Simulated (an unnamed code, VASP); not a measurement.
# Cross-check of Ba12F23 (Frankdicksonite) between VASP and the unnamed code

One calculation is typed for both programs; each brings its own data sets and cutoff. How far apart do they land? The structure shown is the end of the VASP relaxation below.

Method: plane waves, with VASP 6.6.1 beside it; single point at PBEsol, in the unnamed code.

### Step 1. Starting point

The cell holds 35 atoms: 12 Ba and 23 F. Cell: a = 8.741 Å, b = 8.741 Å, c = 13.112 Å, α = 60.0°, β = 60.0°, γ = 60.0°. It derives from BaF2 (Frankdicksonite). Nearest the centre at fractional (0.250, 0.250, 0.333): F25 at 1.38 Å, Ba5 at 2.28 Å, Ba8 at 2.28 Å, F27 at 3.29 Å, F30 at 3.30 Å, F28 at 3.30 Å, F31 at 3.30 Å, F15 at 3.45 Å. The cell carries charge +1.

### Step 2. VASP: relaxation, PBEsol

This run makes the geometry at which the two programs are then compared.

Lines of VASP's logs that name or quote its potential files are left out.

INCAR

```
SYSTEM = Ba12F23
PREC = Normal
ENCUT = 400
EDIFF = 1E-05
NELM = 120
ISMEAR = 0
SIGMA = 0.05
LREAL = Auto
ALGO = Fast
GGA = PS
NELECT = 280
LORBIT = 11
LWAVE = .FALSE.
LCHARG = .FALSE.
NCORE = 6
IBRION = 2
NSW = 60
ISIF = 2
EDIFFG = -0.05
POTIM = 0.4
MAXMIX = 40
ISYM = 0
```

POSCAR

```
Ba12F23
1.0
    0.0000000000      6.1808363936      6.1808363936
    6.1808363936      0.0000000000      6.1808363936
    9.2712545904      9.2712545904      0.0000000000
Ba F
12 23
Direct
    0.0013047927     -0.0002355618      0.0009025372
    0.0042953534     -0.0028509710      0.3324228029
    0.0023987752     -0.0012190890      0.6663210743
    0.0004546354      0.5013144228     -0.0002417777
    0.0001479166      0.4982920379      0.3328832920
   -0.0013777761      0.5004314422      0.6676708728
    0.5008621137     -0.0008357672     -0.0011295590
    0.5041683534     -0.0009107868      0.3333459924
    0.5010473941     -0.0016129230      0.6618934145
    0.5013803234      0.4993228886     -0.0004593438
    0.4941634687      0.5046146740      0.3348254970
    0.4988140679      0.5033314779      0.6688523593
    0.3734361274      0.3771057563      0.5808206784
    0.3717324927      0.3760567170      0.9161973545
    0.3734290509      0.8762529663      0.2490092761
    0.3740839614      0.8742777760      0.5840207925
    0.3760002970      0.8750379066      0.9179222322
    0.8766962793      0.3716811570      0.2504474713
    0.8733230735      0.3796359668      0.5821392187
    0.8725042457      0.3764800359      0.9156366951
    0.8737647318      0.8730570960      0.2514119791
    0.8763593758      0.8721303120      0.5828576276
    0.8731802245      0.8714846161      0.9195182899
    0.1260884158      0.1229488444      0.0852495377
    0.1279389306      0.1228811737      0.4163301240
    0.1205945816      0.1246105390      0.7521922444
    0.1257110792      0.6267977198      0.0818975376
    0.1201145040      0.6260181777      0.4164055874
    0.1236340564      0.6242942390      0.7523770218
    0.6264804253      0.1250352412      0.0833075767
    0.6238438702      0.1258492835      0.4179907121
    0.6234852157      0.1192314520      0.7532873102
    0.6229716442      0.6224162002      0.0847567585
    0.6248031823      0.6279875235      0.4153929316
    0.6282577936      0.6256861503      0.7492716385
```

KPOINTS

```
Automatic mesh
0
Gamma
2 2 1
0 0 0
```

PAW data sets: Ba_sv and F (PBE family, release 64).

Started as:

```console
> mpirun -np 6 vasp_std
```

Numbers of over 12 decimals in the logs are rounded to 6 here.

Log:

```text
[banner, memory and clock lines left out]
running    6 mpi-ranks, on    1 nodes
[...]
|                                                                             |
|           W    W    AA    RRRRR   N    N  II  N    N   GGGG   !!!           |
|           W    W   A  A   R    R  NN   N  II  NN   N  G    G  !!!           |
|           W    W  A    A  R    R  N N  N  II  N N  N  G       !!!           |
|           W WW W  AAAAAA  RRRRR   N  N N  II  N  N N  G  GGG   !            |
|           WW  WW  A    A  R   R   N   NN  II  N   NN  G    G                |
|           W    W  A    A  R    R  N    N  II  N    N   GGGG   !!!           |
|                                                                             |
|     For optimal performance we recommend to set                             |
|       NCORE = 2 up to number-of-cores-per-socket                            |
|     NCORE specifies how many cores store one orbital (NPAR=cpu/NCORE).      |
|     This setting can greatly improve the performance of VASP for DFT.       |
[...]
DAV:   1    -0.207123628531E+03    0.35534E-03   -0.70389E-01  1584   0.238E+00    0.164E-01
RMM:   2    -0.207124969977E+03   -0.13414E-02   -0.17128E-02  1344   0.340E-01    0.391E-02
RMM:   3    -0.207125102208E+03   -0.13223E-03   -0.17493E-03  1439   0.921E-02    0.219E-02
RMM:   4    -0.207125134771E+03   -0.32562E-04   -0.37356E-04  1795   0.308E-02    0.160E-02
RMM:   5    -0.207125136847E+03   -0.20762E-05   -0.53470E-05  1039   0.108E-02
   4 F= -.20712514E+03 E0= -.20712514E+03  d E =-.513778E+00
[... from here on, the cycles between the ionic steps are left out ...]
   5 F= -.20718208E+03 E0= -.20718208E+03  d E =-.569402E-01
   6 F= -.20723613E+03 E0= -.20723613E+03  d E =-.110989E+00
   7 F= -.20726580E+03 E0= -.20726580E+03  d E =-.296751E-01
   8 F= -.20727433E+03 E0= -.20727433E+03  d E =-.382069E-01
   9 F= -.20728471E+03 E0= -.20728471E+03  d E =-.103809E-01
  10 F= -.20728924E+03 E0= -.20728924E+03  d E =-.149062E-01
  11 F= -.20728931E+03 E0= -.20728931E+03  d E =-.149734E-01
  12 F= -.20729200E+03 E0= -.20729200E+03  d E =-.268956E-02
 trial-energy change:   -0.002690  1 .order   -0.002646   -0.004389   -0.000902
 step:   3.4326(harm=  3.4940)  dis= 0.00707  next Energy=  -207.292103 (dE=-0.280E-02)
 reached required accuracy - stopping structural energy minimisation
```

From OUTCAR (step 2):

```text
  Total      -30.0868225    -30.0913794    -30.5365333      0.2715486     -0.0002396      0.0083517
  in kB      -68.0493384    -68.0596452    -69.0664788      0.6141792     -0.0005419      0.0188897
  external PRESSURE =     -68.3918208 kB  Pullay stress =       0.0000000 kB

 POSITION                                       TOTAL-FORCE (eV/Angst)
 -----------------------------------------------------------------------------------
      6.18913      0.00992      6.18136        -0.013835     -0.014875      0.009519
      3.07919      3.08006      0.01126        -0.005551     -0.004994     -0.000226
     12.36444     12.36516     12.35959         0.019273      0.018270     -0.015173
      3.09032      6.18792      9.25467         0.005528     -0.004462     -0.000766
      6.25439      9.21601      9.19140         0.000455      0.003545      0.013997
      9.24740      6.17965      3.10398        -0.006708      0.004247      0.005699
      6.18643      3.09093      9.25661        -0.002912      0.006468     -0.002514
      9.21558      6.25604      9.19555         0.007964     -0.011712      0.007834
      6.18221      9.24576      3.10781         0.000330     -0.003553     -0.002986
     12.26406     12.26484      6.28359        -0.014729     -0.019655      0.014830
      6.25138      6.24892      6.23935        -0.018236     -0.012389      0.004309
      9.29211      9.28990      6.13416         0.025345      0.025648     -0.031251
      7.72820      7.72419      4.65217        -0.002508      0.001340      0.012360
     10.81948     10.82265      4.61150         0.000078     -0.011115      0.007153
[...]
-----------------------------------------------------------------------------------
    total drift:                               -0.002326     -0.005176     -0.000826

  FREE ENERGIE OF THE ION-ELECTRON SYSTEM (eV)
  ---------------------------------------------------
  free  energy   TOTEN  =      -207.2919960814 eV

  energy  without entropy=     -207.2919960814  energy(sigma->0) =     -207.29199608

 reached required accuracy - stopping structural energy minimisation

[... 3 further parts left out ...]
[key lines of the parts left out:]
E-fermi :  -1.8359
```

The cell is charged against a uniform background. The gap is read on the k-mesh alone, so it is an upper bound where the band edges lie off the mesh. Harder data sets than Ba_sv exist (the GW ones), and pressures, volumes and forces can shift noticeably with them. The PAW data sets were made with PBE, which is usual practice but a small mismatch for other functionals.

### Step 3. The unnamed code: single point, PBEsol

The unnamed code runs on its default PAW (the set named soft_2) files.

The same cell, functional, mesh and smearing now go to the unnamed code, which takes its cutoff from its data sets.

input.yaml

```yaml
crystal:
  lattice:
    - [0.0, 6.18083639, 6.18083639]
    - [6.18083639, 0.0, 6.18083639]
    - [9.27125459, 9.27125459, 0.0]
  atoms:
    - { symbol: Ba, position: [0.00017451, 0.9999104, 0.0009541] }
    - { symbol: Ba, position: [0.00098121, 0.00084063, 0.33156219] }
    - { symbol: Ba, position: [0.99988939, 0.99977309, 0.66711605] }
    - { symbol: Ba, position: [0.99923928, 0.49807775, 0.00127117] }
    - { symbol: Ba, position: [0.98312084, 0.50395928, 0.33862733] }
    - { symbol: Ba, position: [0.00293158, 0.49926249, 0.66458485] }
    - { symbol: Ba, position: [0.49840376, 0.99922635, 0.00111913] }
    - { symbol: Ba, position: [0.50446292, 0.98328822, 0.33846977] }
    - { symbol: Ba, position: [0.49923317, 0.00358112, 0.66442765] }
    - { symbol: Ba, position: [0.50837514, 0.50825002, 0.98397198] }
    - { symbol: Ba, position: [0.5045348, 0.50493177, 0.3376539] }
    - { symbol: Ba, position: [0.49604595, 0.49640264, 0.67131399] }
    - { symbol: F, position: [0.3760139, 0.37666245, 0.58245778] }
    - { symbol: F, position: [0.37330517, 0.372792, 0.91846403] }
    - { symbol: F, position: [0.37484013, 0.87371466, 0.25212945] }
    - { symbol: F, position: [0.3760491, 0.87213195, 0.58363995] }
    - { symbol: F, position: [0.37479915, 0.87787663, 0.91466497] }
    - { symbol: F, position: [0.87310015, 0.37457681, 0.25222705] }
    - { symbol: F, position: [0.87188646, 0.37554968, 0.58392268] }
    - { symbol: F, position: [0.87789427, 0.37457664, 0.91477292] }
    - { symbol: F, position: [0.87361389, 0.87335663, 0.25210935] }
    - { symbol: F, position: [0.87748148, 0.87763547, 0.57792565] }
    - { symbol: F, position: [0.87240271, 0.87234371, 0.92152283] }
    - { symbol: F, position: [0.12438322, 0.12402646, 0.08464316] }
    - { symbol: F, position: [0.13863844, 0.13887154, 0.40699996] }
    - { symbol: F, position: [0.12452219, 0.12465964, 0.750131] }
    - { symbol: F, position: [0.13895066, 0.61014598, 0.09344617] }
    - { symbol: F, position: [0.13961518, 0.61187172, 0.4060641] }
    - { symbol: F, position: [0.121959, 0.62525585, 0.75137642] }
    - { symbol: F, position: [0.61092228, 0.13914271, 0.09314839] }
    - { symbol: F, position: [0.61220482, 0.13946922, 0.40600463] }
    - { symbol: F, position: [0.62537417, 0.12272488, 0.75111086] }
    - { symbol: F, position: [0.60999334, 0.61033229, 0.09310653] }
    - { symbol: F, position: [0.62319322, 0.62342819, 0.4192332] }
    - { symbol: F, position: [0.62755747, 0.62794983, 0.74555457] }
total_charge: 1
hamiltonian:
  xc: pbesol
  pseudopotentials: { kind: paw }
kpoints:
  mp_grid: { grid: [2, 2, 1] }
scf:
  occupations: { method: gaussian, width: 0.05 }
  n_extra_bands: 12
output:
  forces: true
  eigenvalues: true
```

Started as:

```console
> dft run input.yaml --threads 8 --pin off --max-ram 18432MiB --backend cpu --events-out ev --progress --plain --runs-dir out
```

Log:

```text
scf.n_extra_bands = 12 over 140 filled bands (N_el = 280.0): the run solves 152 bands
Engine: dft, aarch64-unknown-linux-gnu
Pseudopotentials: kind: paw
Pseudopotential: Ba, paw, valence charge 10, recommended cutoff 420 eV (normal), Ba.paw
Pseudopotential: F, paw, valence charge 7, recommended cutoff 420 eV (normal), F.paw
Functional definition: PBEsol
  exchange = pbesol_x
  correlation = pbesol_c
Crystal: 35 atoms, lattice volume = 708.375 Å³
Basis set: ecut = 420 eV, 13817 PW (Γ), exchange–correlation on 120×120×180 points (8 copies of the dense FFT grid, shifted against one another)
Bands: 152, of which v1, the nominal top of the filled ones, is band 140 counted from 1 (139 counted from 0)
Symmetry: 1 space group operations
Space group: P1 (ITA 1), of the structure as read, at distance tolerance 8.9e-5 Å
k-points: 4
Non-local potential: Ba, projectors of the file, l = 0: 3, l = 1: 2, l = 2: 2, l = 3: 2
Non-local potential: F, projectors of the file, l = 0: 2, l = 1: 2, l = 2: 1
PAW form: soft (Blöchl's): semilocal exchange-correlation on the pseudo side does not see the compensation charge
PAW frozen core: Ba, regenerated for the run's functional, and the local potential with it (the file was generated under x = pbe(κ = 0.804, μ = 0.219515), c = pbe(β = 0.066725))
PAW frozen core: F, regenerated for the run's functional, and the local potential with it (the file was generated under x = pbe(κ = 0.804, μ = 0.219515), c = pbe(β = 0.066725))
PAW one-centre angular grid: Ba, 194 points (default); XC on 64 Gauss nodes
PAW one-centre angular grid: F, 110 points (default); XC on 64 Gauss nodes
Initial density: superposition of atomic densities (neutral atoms scaled as one to the charged cell's electrons: chi_scale 0, normalization atom), corrected by the library's trained network
Initial wavefunctions: pseudopotential atomic-orbital guess
Functional: x = pbesol(κ = 0.804, μ = 0.123457), c = pbesol(β = 0.046)
SCF iter   1: F=—  HF=-88840.127081 eV  |F-HF|=—  |Δ(HF+E_count)|=         —  Δρ=2.73e-3  dr2=8.65e-2  ethr=1.77e-3  ⟨swp⟩=7.8  Hψ=3020  notcnv=0  defer=1
preconditioner: auto → Resta (q_TF=auto, 2.337 Å⁻¹)  ε∞=3.4  [insulator: Δε(μ)=5.983 eV  Ē_g=15.043 eV  σ=0.050 eV  W_gap=1.00  n_scr=148 (ndim 8)  ℏωp=23.3 eV  f_vac=0.135  D(μ)=0.00/eV (n_scr^D=0)  ε∞_Penn≈3.4]
SCF iter   2: F=—  HF=-88840.121073 eV  |F-HF|=—  |Δ(HF+E_count)|=   6.01e-3  Δρ=1.04e-3  dr2=2.68e-2  ethr=3.09e-5  ⟨swp⟩=2.2  Hψ=1116  notcnv=0  defer=17
SCF iter   3: F=—  HF=-88840.127567 eV  |F-HF|=—  |Δ(HF+E_count)|=   6.49e-3  Δρ=7.89e-4  dr2=7.20e-3  ethr=9.56e-6  ⟨swp⟩=2.0  Hψ=1042  notcnv=0  defer=17
SCF iter   4: F=—  HF=-88840.133034 eV  |F-HF|=—  |Δ(HF+E_count)|=   5.47e-3  Δρ=3.70e-4  dr2=1.12e-3  ethr=2.57e-6  ⟨swp⟩=2.0  Hψ=1134  notcnv=0  defer=17
SCF iter   5: F=—  HF=-88840.134490 eV  |F-HF|=—  |Δ(HF+E_count)|=   1.46e-3  Δρ=1.79e-4  dr2=1.51e-4  ethr=4.00e-7  ⟨swp⟩=2.0  Hψ=1110  notcnv=0  defer=17
SCF iter   6: F=—  HF=-88840.134623 eV  |F-HF|=—  |Δ(HF+E_count)|=   1.33e-4  Δρ=6.58e-5  dr2=2.16e-5  ethr=5.41e-8  ⟨swp⟩=2.0  Hψ=1103  notcnv=0  defer=17
SCF iter   7: F=—  HF=-88840.135376 eV  |F-HF|=—  |Δ(HF+E_count)|=   7.53e-4  Δρ=1.68e-5  dr2=2.10e-6  ethr=7.70e-9  ⟨swp⟩=2.0  Hψ=1120  notcnv=0  defer=17
SCF iter   8: F=—  HF=-88840.135381 eV  |F-HF|=—  |Δ(HF+E_count)|=   4.46e-6  Δρ=6.53e-6  dr2=2.60e-7  ethr=7.51e-10  ⟨swp⟩=2.0  Hψ=1067  notcnv=0  defer=17
SCF iter   9: F=-88840.135381 eV  HF=-88840.135381 eV  |F-HF|=1.68e-8  |Δ(HF+E_count)|=   2.89e-7  Δρ=3.51e-6  dr2=5.65e-8  ethr=3.57e-11  ⟨swp⟩=12.2  Hψ=2990  notcnv=0
SCF 1 converged in 9 iterations: F = -88840.135381 eV  dr2 = 5.65e-8
  greatest PAW one-centre occupation: 0.955 electrons in one spin orbital (limit 2), on the Ba atom at site 10 (counted from 0), in its partial waves of l = 0
SCF converged after 9 iterations
Free energy (F): -88840.135381 eV
Harris-Foulkes:  -88840.135381 eV  (|F-HF|=1.68e-8)
Internal energy: -88840.135381 eV  (E = F + TS)
E sigma→0 (E₀):  -88840.135381 eV
Fermi energy:    6.127584 eV
--- Per-component energies (eV) ---
  E_band       = -1223.075123
  E_kinetic    = 6770.662652
  E_local      = -18334.387910  (includes V_loc(G=0)·N_el)
  E_nonlocal   = 2391.657306
  E_hartree    = 6937.807768
  E_xc         = -3823.526846
  E_vxc        = -3975.228186  (∫ρ·V_xc dr)
  E_paw        = -66134.372717  (= ΣΔE_a)
  E_vpaw       = -1951.457762  (= ΣTr[D̂ρ^β])
  E_aug_tail   = 0.046657  (compensation charges beyond the density's cutoff)
  E_ewald      = -16650.815671
  E_core_change = 2.793378  (= ΣΔE_core)
  E_smearing   = -0.000000  (= −TS)
  E_closure    = 0.000000  (closes the sum)
  E_deformation_potential = 14.811640  (in the stress; not in F)
  Σ components = -88840.135381   (vs F -88840.135381, Δ=0.00e0)
--- Forces (eV/Å), atoms counted from 1 ---
  atom   1  Ba    -0.01303953    -0.01493243     0.03362224
  atom   2  Ba    -0.01659830    -0.01696268     0.01170181
  atom   3  Ba     0.03054560     0.02883043    -0.01526082
  atom   4  Ba    -0.02112658    -0.00583137     0.00042500
  atom   5  Ba     0.02671130    -0.01718594    -0.01569615
  atom   6  Ba    -0.00129661     0.02183629    -0.00922926
  atom   7  Ba    -0.00355796    -0.02020516    -0.00088020
  atom   8  Ba    -0.01393307     0.01743787    -0.02180802
  atom   9  Ba     0.01759350     0.00150658    -0.01714623
  atom  10  Ba    -0.04360461    -0.04715535     0.04609287
  atom  11  Ba     0.01028425     0.01514129     0.02559537
  atom  12  Ba     0.02711756     0.02841111    -0.03631656
  atom  13  F     -0.00192480     0.00285812     0.01739228
  atom  14  F     -0.00896478    -0.01918247     0.02593653
  atom  15  F     -0.01137871     0.02789157    -0.00094016
  atom  16  F     -0.00847932    -0.01077691    -0.00360864
  atom  17  F     -0.01741115    -0.00058787    -0.00265396
  atom  18  F      0.02923168    -0.00502711     0.00804867
  atom  19  F     -0.00773223    -0.01544825     0.00492679
  atom  20  F      0.00071236    -0.01788133    -0.00272238
  atom  21  F     -0.00203169    -0.00043196    -0.03656772
  atom  22  F     -0.02834595    -0.02753509     0.03869635
  atom  23  F      0.03182322     0.03564283    -0.02617025
  atom  24  F     -0.00193081    -0.00509647    -0.00368973
[...]
atom  28  F     -0.01132267     0.00428465    -0.01095685
  atom  29  F      0.00766347     0.00466716     0.00452347
  atom  30  F      0.01599498     0.00074419     0.00128357
  atom  31  F      0.01447768    -0.01346074    -0.00617484
  atom  32  F     -0.00200414     0.00895046    -0.00675102
  atom  33  F      0.00074556     0.00433389    -0.00639096
  atom  34  F     -0.01247505    -0.00858442     0.00946333
  atom  35  F      0.02079670     0.02177916    -0.01761469
  max |Σ_I F_I| component: 4.33e-6 eV/Å
--- Band table (eV) ---
  k-point 0: bands = [... 136 lower, 2.9645, 2.9893, 2.9935, 3.0020, 9.1711, 10.2351, 10.3535, 10.4176, ... 8 higher]
  k-point 1: bands = [... 136 lower, 3.0196, 3.0479, 3.0614, 3.0811, 9.6277, 10.4734, 10.5476, 10.6625, ... 8 higher]
  k-point 2: bands = [... 136 lower, 3.0201, 3.0476, 3.0614, 3.0810, 9.6276, 10.4726, 10.5482, 10.6632, ... 8 higher]
  k-point 3: bands = [... 136 lower, 3.0324, 3.0422, 3.0545, 3.0840, 9.6504, 10.5043, 10.5713, 10.6381, ... 8 higher]
```

It took 8.9 s on 8 threads of Arm Neoverse N1, shared host; peak memory 2.4 GiB.

### Step 4. Side by side

Known differences besides the PAW data sets themselves: the cutoff is 420 eV in the unnamed code and 400 eV in VASP (PREC = Normal, projectors in real space); the unnamed code makes its cores anew for this functional, VASP keeps those of its PBE data sets; VASP leaves aspherical gradient terms in its spheres out (LASPH is not set), the unnamed code keeps them. Total energies have different zeros and are not compared.

The two programs side by side:

```csv
quantity,unnamed code,VASP,difference
gap on the k mesh (eV),6.087,6.030,+0.057
```

At this near-relaxed geometry the largest component of a force difference is 31 meV/Å.

### Step 5. What moves the difference

The difference is large enough to ask for its cause, so further runs change the set-up of one program at a time, as the table lists.

```csv
run,r.m.s. force difference (meV/Å)
as above,14
"cores kept as stored, as VASP does, whose cores stay as stored",14
The unnamed code's larger PAW set (cutoff 1300 eV),14
```

Wall times of the further runs, in the table's order: the unnamed code 8.7 s and the unnamed code 56 s, on 8 threads of Arm Neoverse N1, shared host.

### Step 6. Outcome

```yaml
r_m_s_force_difference_single_point_pbesol: 14 meV/Å
difference_in_gap_on_the_k_mesh_single_point_pbesol: 0.057 eV
```

What this shows: The r.m.s. force difference is 14 meV/Å (single point, PBEsol), beyond the 12 meV/Å picked in this series as the mark of a large difference. For single point, PBEsol: no further run halves the r.m.s. force difference; only the unnamed code's side was varied. 1 further run on this material is not shown. Differences of this kind measure data sets and numerical settings, not the functional's error against experiment.

[Lines on the potential files, build, host, timing and source positions are cut from VASP's logs without a mark.]

[Logs are printed without paths, hosts, clocks, repeated set-up lines and the standing remarks that a program may print on its own settings, such as how far it seeks lower states.]

[Hosts, paths, dates, database ids (printed as entryN), source tags and the programs' standing remarks are cut or masked in the printed files.]
